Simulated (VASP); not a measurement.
# TaRu (P4/mmm) in VASP: a series of runs, part 2 of 2

VASP 6.6.1. The steps go on from the part before.

**4. Relaxation of cell and atoms, PBEsol, target pressure 20 GPa, at which the enthalpy is minimised**

INCAR

```
SYSTEM = TaRu
  ALGO = Normal
  EDIFF = 1E-7
  EDIFFG = -0.02
  ENCUT = 500
  GGA = PS
  GGA_COMPAT = .FALSE.
  IBRION = 2
  ISIF = 3
  ISMEAR = 0
  LASPH = .TRUE.
  LCHARG = .FALSE.
  LREAL = .FALSE.
  LWAVE = .FALSE.
  NELM = 120
  NELMIN = 4
  NSW = 80
  PREC = Accurate
  PSTRESS = 200.0
  SIGMA = 0.05
```

KPOINTS

```
k-points
0
G
  8 8 8
  0 0 0
```

POSCAR

```
TaRu
1.0
    3.0530000000      0.0000000000      0.0000000000
    0.0000000000      3.0530000000      0.0000000000
    0.0000000000      0.0000000000      3.3890000000
Ta Ru
1 1
Direct
    0.5000000000      0.5000000000      0.5000000000
    0.0000000000      0.0000000000      0.0000000000
```

Started as:

```console
> cat potpaw_PBE.64/Ta_pv/POTCAR potpaw_PBE.64/Ru_pv/POTCAR > POTCAR
> mpirun -np 1 vasp_std > vasp.out
```

It took 75 s on 1 thread of Intel Xeon Platinum 8488C (Sapphire Rapids), shared host; peak memory 0.18 GiB.

Results (log left out):

| Item | Value |
| --- | --- |
| Free energy | -23.1833 eV |
| Relaxed volume | 14.54 Å³/atom |
| Relaxed cell | a = 2.965 Å, b = 2.965 Å, c = 3.308 Å, α = 90.00°, β = 90.00°, γ = 90.00° |
| Space group after relaxing (to 0.1 Å) | P4/mmm (No. 123) |
| Energy change on relaxing (the run minimises the enthalpy) | +50.9 meV/atom |
| Ionic steps | 6 |
| Pressure after relaxing | 20.0 GPa |
| Band gap on the k mesh | zero (an odd number of electrons rules out a gap without spin polarisation) |

Stress tensor (GPa, compression positive):
```
19.96  0.00  0.00
 0.00 19.96  0.00
 0.00  0.00 20.06
```

Step by step:
| step | energy change (eV) | largest force (eV/Å) | pressure (GPa) | volume (Å³) |
| --- | --- | --- | --- | --- |
| 1 | 0.0000 | 0.0000 | -5.09 | 31.59 |
| 2 | 4.5545 | 0.0000 | 212.50 | 21.58 |
| 3 | 0.0674 | 0.0000 | 16.33 | 29.39 |
| 4 | 0.0914 | 0.0000 | 18.93 | 29.17 |
| 5 | 0.1023 | 0.0000 | 20.03 | 29.08 |
| 6 | 0.1018 | 0.0000 | 19.99 | 29.08 |

Final structure:
```
Ta Ru
1.0
     2.96498    0.00000    0.00000
     0.00000    2.96498    0.00000
     0.00000    0.00000    3.30823
Ta Ru
1 1
Direct
  0.50000 0.50000 0.50000
  0.00000 0.00000 0.00000
```

Levels at points of the mesh, in eV from the Fermi level:
```tsv
k point	band 8	band 9	band 10	band 11	band 12	band 13	band 14	band 15	band 16
(0.00, 0.00, 0.00)	-6.60	-6.33	-2.67	-2.67	-1.65	0.39	1.97	4.82	4.96
(0.50, 0.00, 0.00)	-4.59	-4.06	-2.89	-2.42	-2.21	-1.37	-0.84	0.45	1.99
(0.50, 0.50, 0.00)	-6.54	-5.14	-5.14	0.34	1.32	1.67	1.67	3.34	5.23
(0.00, 0.00, 0.50)	-5.13	-4.44	-2.94	-2.00	-2.00	-0.91	0.07	0.86	0.86
(0.50, 0.00, 0.50)	-6.35	-3.88	-3.86	-1.01	0.67	0.73	0.85	1.11	4.73
(0.50, 0.50, 0.50)	-3.69	-3.69	-3.61	-2.81	-2.81	-0.43	0.38	4.11	5.78
```

Caveat: the cell is relaxed towards a set pressure, so the run minimises the enthalpy, not the energy; the PAW data sets were made with another functional, which shifts forces and pressure a little; spin-orbit coupling is left out, which moves the levels of the heavy elements.

**5. Relaxation of cell and atoms, PBEsol, target pressure 30 GPa, at which the enthalpy is minimised**

INCAR

```
SYSTEM = TaRu
PREC = Accurate
ENCUT = 500
EDIFF = 1E-7
ISMEAR = 0
SIGMA = 0.05
LREAL = .False.
LASPH = .True.
NELM = 120
ALGO = Normal
ISIF = 3
LWAVE = .False.
LCHARG = .False.
GGA = PS
IBRION = 2
NSW = 80
EDIFFG = -0.02
PSTRESS = 300.0
GGA_COMPAT = .False.
NELMIN = 4
```

KPOINTS

```
Automatic mesh
0
Gamma
  8 8 8
  0 0 0
```

POSCAR is that of step 4.

Started as:

```console
> cat potpaw_PBE.64/Ta_pv/POTCAR potpaw_PBE.64/Ru_pv/POTCAR > POTCAR
> mpirun -np 1 vasp_std > vasp.out
```

Wall time 2 min (1 thread of Intel Xeon Platinum 8488C (Sapphire Rapids), shared host); peak memory 0.19 GiB.

It converged, with:

```yaml
Free_energy: -23.0651 eV
Relaxed_volume: 14.16 Å³/atom
Relaxed_cell: a = 2.938 Å, b = 2.938 Å, c = 3.282 Å, α = 90.00°, β = 90.00°, γ = 90.00°
Space_group_after_relaxing_to_0.1_Å: P4/mmm (No. 123)
Energy_change_on_relaxing_the_run_minimises_the_enthalpy: +110.0 meV/atom
Ionic_steps: 10
Pressure_after_relaxing: 30.0 GPa
Band_gap_on_the_k_mesh: zero (an odd number of electrons rules out a gap without spin polarisation)
```

The path:
```
step  energy change (eV)  largest force (eV/Å)  pressure (GPa)  volume (Å³)
   1              0.0000                0.0000           -5.09        31.59
   2             10.9809                0.0000          435.15        18.27
   3              0.1236                0.0000           22.07        28.92
   4              0.1800                0.0000           26.90        28.55
   5              0.2206                0.0000           30.05        28.32
   6              0.2090                0.0000           29.17        28.38
   7              0.2094                0.0000           29.22        28.38
   8              0.2097                0.0000           29.23        28.38
   9              0.2242                0.0000           30.32        28.30
  10              0.2200                0.0000           30.01        28.32
```

Final structure:
```yaml
crystal:
  lattice:
    - [2.93771, 0.00000, 0.00000]
    - [0.00000, 2.93771, 0.00000]
    - [0.00000, 0.00000, 3.28177]
  atoms:
    - { symbol: Ta, position: [0.50000, 0.50000, 0.50000] }
    - { symbol: Ru, position: [0.00000, 0.00000, 0.00000] }
```

Levels at points of the mesh, in eV from the Fermi level:
| k point | band 8 | band 9 | band 10 | band 11 | band 12 | band 13 | band 14 | band 15 | band 16 |
| --- | --- | --- | --- | --- | --- | --- | --- | --- | --- |
| (0.00, 0.00, 0.00) | -6.86 | -6.57 | -2.77 | -2.77 | -1.71 | 0.37 | 2.02 | 4.98 | 5.13 |
| (0.50, 0.00, 0.00) | -4.68 | -4.22 | -2.98 | -2.56 | -2.28 | -1.42 | -0.90 | 0.43 | 2.11 |
| (0.50, 0.50, 0.00) | -6.77 | -5.34 | -5.34 | 0.37 | 1.38 | 1.79 | 1.79 | 3.45 | 5.42 |
| (0.00, 0.00, 0.50) | -5.23 | -4.63 | -3.09 | -2.06 | -2.06 | -0.94 | 0.10 | 0.86 | 0.86 |
| (0.50, 0.00, 0.50) | -6.55 | -4.02 | -4.00 | -1.06 | 0.71 | 0.80 | 0.94 | 1.11 | 4.88 |
| (0.50, 0.50, 0.50) | -3.77 | -3.77 | -3.74 | -2.89 | -2.89 | -0.45 | 0.41 | 4.22 | 5.98 |

Caveat: the cell is relaxed towards a set pressure, so the run minimises the enthalpy, not the energy; the PAW data sets were made with another functional, which shifts forces and pressure a little; spin-orbit coupling is left out, which moves the levels of the heavy elements.

**6. Overview**

| cell | gap on the mesh (eV) | pressure (GPa) |
| --- | --- | --- |
| relaxed | none | 0.0 |
| relaxed to 10 GPa | none | 10.1 |
| relaxed to 20 GPa | none | 20.0 |
| relaxed to 30 GPa | none | 30.0 |

Alike in all rows: task relaxation of cell and atoms; level PBEsol; potentials or basis VASP PAW PBE potentials, release 64 (Ta_pv, Ru_pv); no spin polarisation; k mesh 8 × 8 × 8; cutoff (eV) 500; smearing gaussian 0.05 eV.

Caveats: the PAW data sets were made with another functional, which shifts forces and pressure a little; spin-orbit coupling is left out, which moves the levels of the heavy elements; the cell is relaxed towards a set pressure, so the run minimises the enthalpy, not the energy (at least some runs).

Total energies depend on the potentials used, so only differences within one code and one set of settings carry meaning.
